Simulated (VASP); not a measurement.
# Pt3W (I4/mmm) in VASP: single point with r2SCAN

Aim: the single point of Pt3W with r2SCAN.

Program: VASP 6.6.1. These are calculated values, not measurements. Logs are shortened: lines on timing, memory, paths and dates and some standing lists are left out, and cuts for length are marked.

## 1. The cell of the first run

The structure is tetragonal, space group I4/mmm (No. 139). The conventional cell has a = 3.896 Å, b = 3.896 Å, c = 8.037 Å, α = 90.00°, β = 90.00°, γ = 90.00°. Within 3.6 Å of Pt (site symmetry -4m2) lie 8 Pt at 2.75 to 2.80 Å and 4 W at 2.80 Å. Within 3.6 Å of Pt (site symmetry 4/mmm) lie 4 W at 2.75 Å and 8 Pt at 2.80 Å. Within 3.6 Å of W (site symmetry 4/mmm) lie 12 Pt at 2.75 to 2.80 Å.

## 2. Single point, r2SCAN

Contents of POSCAR:

```
Pt3W
1.0
   -1.9479036700      1.9479036700      4.0183409700
    1.9479036700     -1.9479036700      4.0183409700
    1.9479036700      1.9479036700     -4.0183409700
Pt W
3 1
Direct
    0.7500000000      0.2500000000      0.5000000000
    0.2500000000      0.7500000000      0.5000000000
    0.5000000000      0.5000000000      0.0000000000
    0.0000000000      0.0000000000      0.0000000000
```

Contents of INCAR.step1:

```
PREC     = Accurate       # precision mode
ENCUT    = 520            # plane-wave cutoff, eV
ISMEAR   = 0              # smearing method
SIGMA    = 0.1            # smearing width, eV
LREAL    = F              # projectors in reciprocal space
LASPH    = T              # aspherical terms in the spheres
NELM     = 60             # most SCF steps
NBANDS   = 30             # bands
GGA      = PE             # functional
ALGO     = Normal         # electronic algorithm
EDIFF    = 1E-4           # SCF threshold, eV
LWAVE    = T              # write WAVECAR
LCHARG   = F              # write CHGCAR
```

Contents of INCAR.step2:

```
PREC     = Accurate       # precision mode
ENCUT    = 520            # plane-wave cutoff, eV
EDIFF    = 1E-7           # SCF threshold, eV
ISMEAR   = 0              # smearing method
SIGMA    = 0.1            # smearing width, eV
LREAL    = F              # projectors in reciprocal space
LASPH    = T              # aspherical terms in the spheres
NELM     = 60             # most SCF steps
ALGO     = Normal         # electronic algorithm
ISIF     = 2              # what is computed and relaxed
LWAVE    = F              # write WAVECAR
LCHARG   = F              # write CHGCAR
METAGGA  = R2SCAN         # meta-GGA
LMIXTAU  = T            
NBANDS   = 30             # bands
ISTART   = 1
```

Contents of KPOINTS:

```
regular mesh
0
Gamma
  6 6 6
```

Potentials or basis: VASP PAW PBE potentials, release 64 (Pt, W_sv).

Run with:

```
$ cat potpaw_PBE.64/Pt/POTCAR potpaw_PBE.64/W_sv/POTCAR > POTCAR
$ cp INCAR.step1 INCAR
$ mpirun -np 1 vasp_std > vasp.out
$ cp INCAR.step2 INCAR
$ mpirun -np 1 vasp_std > vasp.out
```

OUTCAR:

```text
PREC = Accurate
   ENCUT = 520
   EDIFF = 1E-7
   ISMEAR = 0
   LREAL = F
   LASPH = T
   NELM = 60
   ISIF = 2
   METAGGA = R2SCAN
   ISTART = 1

 ion  position               nearest neighbor table
   1  0.750  0.250  0.500-   2 2.75   2 2.75   2 2.75   2 2.75   4 2.80   3 2.80   4 2.80   4 2.80
                             3 2.80   3 2.80   4 2.80   3 2.80
   2  0.250  0.750  0.500-   1 2.75   1 2.75   1 2.75   1 2.75   4 2.80   3 2.80   4 2.80   3 2.80
                             4 2.80   4 2.80   3 2.80   3 2.80
   3  0.500  0.500  0.000-   4 2.75   4 2.75   4 2.75   4 2.75   2 2.80   1 2.80   2 2.80   1 2.80
                             2 2.80   2 2.80   1 2.80   1 2.80
   4  0.000  0.000  0.000-   3 2.75   3 2.75   3 2.75   3 2.75   2 2.80   1 2.80   2 2.80   2 2.80
                             1 2.80   1 2.80   2 2.80   1 2.80

  LATTYP: Found a body centered tetragonal cell.
 ALAT       =     3.8958073400
 C/A-ratio  =     2.0629053848

  Lattice vectors:

 A1 = (  -1.9479036700,   1.9479036700,   4.0183409700)
 A2 = (   1.9479036700,  -1.9479036700,   4.0183409700)
 A3 = (   1.9479036700,   1.9479036700,  -4.0183409700)

Analysis of symmetry for initial positions (statically):
=====================================================================
 Subroutine PRICEL returns:
 Original cell was already a primitive cell.

 Routine SETGRP: Setting up the symmetry group for a
 body centered tetragonal supercell.

 Subroutine GETGRP returns: Found 16 space group operations
 (whereof 16 operations were pure point group operations)
 out of a pool of 16 trial point group operations.

The static configuration has the point symmetry D_4h.

Analysis of symmetry for dynamics (positions and initial velocities):
=====================================================================
 Subroutine PRICEL returns:
 Original cell was already a primitive cell.

 Routine SETGRP: Setting up the symmetry group for a
 body centered tetragonal supercell.

 Subroutine GETGRP returns: Found 16 space group operations
 (whereof 16 operations were pure point group operations)
 out of a pool of 16 trial point group operations.

The dynamic configuration has the point symmetry D_4h.

 Subroutine INISYM returns: Found 16 space group operations
 (whereof 16 operations are pure point group operations),
 and found     1 'primitive' translations

----------------------------------------------------------------------------------------

                                     Primitive cell

  volume of cell :      60.9876

  direct lattice vectors                    reciprocal lattice vectors
    -1.947903670  1.947903670  4.018340970     0.000000000  0.256686205  0.124429461
     1.947903670 -1.947903670  4.018340970     0.256686205  0.000000000  0.124429461
     1.947903670  1.947903670 -4.018340970     0.256686205  0.256686205  0.000000000

  length of vectors
     4.871932016  4.871932016  4.871932016     0.285255146  0.285255146  0.363009112

  position of ions in fractional coordinates (direct lattice)
     0.750000000  0.250000000  0.500000000
     0.250000000  0.750000000  0.500000000
     0.500000000  0.500000000  0.000000000
     0.000000000  0.000000000  0.000000000

  ion indices of the primitive-cell ions
   primitive index   ion index
                 1           1
                 2           2
                 3           3
                 4           4

----------------------------------------------------------------------------------------

 KPOINTS: regular mesh

Automatic generation of k-mesh.
 Grid dimensions read from file:
 generate k-points for:    6    6    6

 Generating k-lattice:

  Cartesian coordinates                     Fractional coordinates (reciprocal lattice)
     0.000000000  0.042781034  0.020738243     0.166666667  0.000000000 -0.000000000
     0.042781034  0.000000000  0.020738243     0.000000000  0.166666667 -0.000000000
     0.042781034  0.042781034  0.000000000     0.000000000  0.000000000  0.166666667

  Length of vectors
     0.047542524  0.047542524  0.060501519

  Shift w.r.t. Gamma in fractional coordinates (k-lattice)
     0.000000000  0.000000000  0.000000000

 Subroutine IBZKPT returns following result:
 ===========================================

 Found     30 irreducible k-points:

 Following reciprocal coordinates:
            Coordinates               Weight
  0.000000  0.000000  0.000000      1.000000
  0.166667  0.000000 -0.000000      8.000000
  0.333333  0.000000 -0.000000      8.000000
  0.500000  0.000000 -0.000000      4.000000
  0.166667  0.166667 -0.000000      8.000000
  0.333333  0.166667 -0.000000     16.000000
[... 16 lines left out ...]
 -0.333333 -0.333333  0.166667      8.000000
 -0.166667 -0.333333  0.166667      8.000000
 [... further k-points ...]
   k-points           NKPTS =     30   k-points in BZ     NKDIM =     30   number of bands    NBANDS=     30
   number of dos      NEDOS =    301   number of ions     NIONS =      4
   total plane-waves  NPLWV =  46656
   dimension x,y,z NGX =    36 NGY =   36 NGZ =   36
   dimension x,y,z NGXF=    72 NGYF=   72 NGZF=   72
   ions per type =               3   1
   NGX,Y,Z   is equivalent  to a cutoff of  12.28, 12.28, 12.28 a.u.
   NGXF,Y,Z  is equivalent  to a cutoff of  24.57, 24.57, 24.57 a.u.
 SYSTEM =  unknown system
   PREC   = accura    normal or accurate (medium, high low for compatibility)
   ISTART =      1    job   : 0-new  1-cont  2-samecut
   ICHARG =      0    charge: 1-file 2-atom 10-const
   ISPIN  =      1    spin polarized calculation?
   LNONCOLLINEAR =      F non collinear calculations
   LSORBIT =      F    spin-orbit coupling
   LASPH  =      T    aspherical Exc in radial PAW
   ENCUT  =  520.0 eV  38.22 Ry    6.18 a.u.   9.06  9.06  9.06*2*pi/ulx,y,z
   NELM   =     60;   NELMIN=  2; NELMDL=  0     # of ELM steps
   EDIFF  = 0.1E-06   stopping-criterion for ELM
   LREAL  =      F    real-space projection
   EDIFFG = 0.1E-05   stopping-criterion for IOM
   NSW    =      0    number of steps for IOM
   IBRION =     -1    ionic relax: 0-MD 1-quasi-New 2-CG
   NFREE  =      0    steps in history (QN), initial steepest desc. (CG)
   ISIF   =      2    stress and relaxation
   ISYM   =      2    0-nonsym 1-usesym 2-fastsym
   POTIM  = 0.5000    time-step for ionic-motion
   TEBEG  =    0.0;   TEEND  =   0.0 temperature during run
   PSTRESS=    0.0 pullay stress
   NELECT =      44.0000    total number of electrons
   NUPDOWN=      -1.0000    fix difference up-down
   EMIN   =  10.00;   EMAX   =-10.00  energy-range for DOS
   EFERMI =   0.00;   METHOD = LEGACY
   ISMEAR =     0;   SIGMA  =   0.10  broadening in eV -4-tet -1-fermi 0-gaus
   EFERMI_NEDOS =   21; number of points for ismear=-14 and -15
   IALGO  =     38    algorithm
   IMIX   =      4    mixing-type and parameters
     AMIX     =   0.40;   BMIX     =  1.00
     AMIX_MAG =   1.60;   BMIX_MAG =  1.00
  volume/ion in A,a.u.               =      15.25       102.89
  Fermi-wavevector in a.u.,A,eV,Ry     =   1.468290  2.774666 29.332464  2.155875
  Thomas-Fermi vector in A             =   2.583805
   LORBIT       =      0    0 simple, 1 ext, 2 COOP (PROOUT), +10 PAW based schemes
   METAGGA = R2SCAN    functional components
   LHFCALC =     F    Hartree Fock is set to
   AEXX    =    0.0000 exact exchange contribution
   IVDW    =     0    specifies the selected vdW correction
   LEPSILON=     F    determine dielectric tensor
   LRPA    =     F    only Hartree local field effects (RPA)
 non-spin polarized calculation
 Gauss-broadening in eV      SIGMA  =   0.10
  energy-cutoff  :      520.00
  volume of cell :       60.99
 maximum number of plane-waves:      1658
   NGX = 19   NGY = 19   NGZ = 19

 number of electron      43.9999999 magnetization

 Free energy of the ion-electron system (eV)
  ---------------------------------------------------
  ext. energy  EPLUGINS =         0.00000000
  ---------------------------------------------------
  free energy    TOTEN  =      -206.83125716 eV

  energy without entropy =     -206.81643673  energy(sigma->0) =     -206.82384694

 E-fermi :  11.6426     XC(G=0): -14.7787

 val. band max:       11.6248444976   @ k =  -0.3333   0.5000   0.3333
 cond. band min:      11.6900025194   @ k =   0.5000   0.5000   0.5000
 fundamental gap:      0.0651580218
 Fermi energy:        11.6425635966

 k-point     1 :       0.0000    0.0000    0.0000
  band No.  band energies     occupation
      1     -65.4112      2.00000
      2     -28.9818      2.00000
      3     -28.8431      2.00000
      4     -28.8431      2.00000
      5       0.6476      2.00000
      6       3.8957      2.00000
[... 22 lines left out ...]
     29      20.0793      0.00000
     30      20.6213      0.00000

 k-point     2 :       0.1667    0.0000   -0.0000
  band No.  band energies     occupation
      1     -65.4111      2.00000
      2     -28.9824      2.00000
      3     -28.8498      2.00000
      4     -28.8442      2.00000
      5       1.1474      2.00000
      6       4.2396      2.00000
[... 22 lines left out ...]
     29      20.3925      0.00000
     30      20.7264      0.00000

 k-point     3 :       0.3333    0.0000   -0.0000
  band No.  band energies     occupation
      1     -65.4107      2.00000
      2     -28.9836      2.00000
      3     -28.8629      2.00000
      4     -28.8464      2.00000
      5       2.4992      2.00000
      6       5.1268      2.00000
[... 22 lines left out ...]
     29      20.9356      0.00000
     30      21.3271      0.00000

 k-point     4 :       0.5000    0.0000   -0.0000
  band No.  band energies     occupation
      1     -65.4105      2.00000
      2     -28.9842      2.00000
      3     -28.8695      2.00000
      4     -28.8475      2.00000
      5       4.1164      2.00000
      6       4.3077      2.00000
[... 616 lines left out ...]
     29      19.3765      0.00000
     30      22.3828      0.00000

 k-point    23 :      -0.3333   -0.3333    0.1667
  band No.  band energies     occupation
      1     -65.4107      2.00000
      2     -28.9865      2.00000
      3     -28.8513      2.00000
      4     -28.8467      2.00000
      5       2.6874      2.00000
      6       4.5109      2.00000
[... 22 lines left out ...]
     29      20.0769      0.00000
     30      20.6369      0.00000

 k-point    24 :      -0.1667   -0.3333    0.1667
  band No.  band energies     occupation
      1     -65.4109      2.00000
      2     -28.9854      2.00000
      3     -28.8490      2.00000
      4     -28.8435      2.00000
      5       1.8555      2.00000
      6       4.4570      2.00000
[... 22 lines left out ...]
     29      18.4530      0.00000
     30      21.4421      0.00000

 [... further k-points ...]
[... 5 lines left out ...]
  --------------------------------------------------------------------------------------
  -------------------------------------------------------------------------------------
  Total       -0.0293243     -0.0293243     -0.1018192      0.0000000      0.0000000      0.0000000
  in kB       -0.7703660     -0.7703660     -2.6748438      0.0000000      0.0000000      0.0000000
  external PRESSURE =      -1.4051919 kB  Pullay stress =       0.0000000 kB

 VOLUME and BASIS-vectors are now :
 -----------------------------------------------------------------------------
  energy-cutoff  :      520.00
  volume of cell :       60.99
      direct lattice vectors                 reciprocal lattice vectors
    -1.947903670  1.947903670  4.018340970     0.000000000  0.256686205  0.124429461
     1.947903670 -1.947903670  4.018340970     0.256686205  0.000000000  0.124429461
     1.947903670  1.947903670 -4.018340970     0.256686205  0.256686205  0.000000000

 POSITION                                       TOTAL-FORCE (eV/Angst)
 -----------------------------------------------------------------------------------
      0.00000      1.94790      2.00917         0.000000      0.000000      0.000000
      1.94790      0.00000      2.00917        -0.000000      0.000000     -0.000000
      0.00000      0.00000      4.01834         0.000000     -0.000000      0.000000
      0.00000      0.00000      0.00000         0.000000     -0.000000      0.000000
 -----------------------------------------------------------------------------------
    total drift:                               -0.000000      0.000000      0.000000

  FREE ENERGIE OF THE ION-ELECTRON SYSTEM (eV)
  ---------------------------------------------------
  free  energy   TOTEN  =      -206.8312571566 eV

  energy  without entropy=     -206.8164367328  energy(sigma->0) =     -206.82384694
```

It took 5.2 min on 1 thread of Intel Xeon Platinum 8375C at 2.90GHz (Ice Lake), shared host; peak memory 0.24 GiB.

Results:

```
Free energy            : -206.8313 eV
Pressure               : -0.1 GPa
Band gap on the k mesh : zero (band 22 reaches 13.22 eV, above the bottom of band 23 at 11.06 eV)
```

Caveat: the k points lie up to 0.38 Å⁻¹ apart; the PAW data sets were made with another functional, which shifts forces and pressure a little; spin-orbit coupling is left out, which moves the levels of the heavy elements.
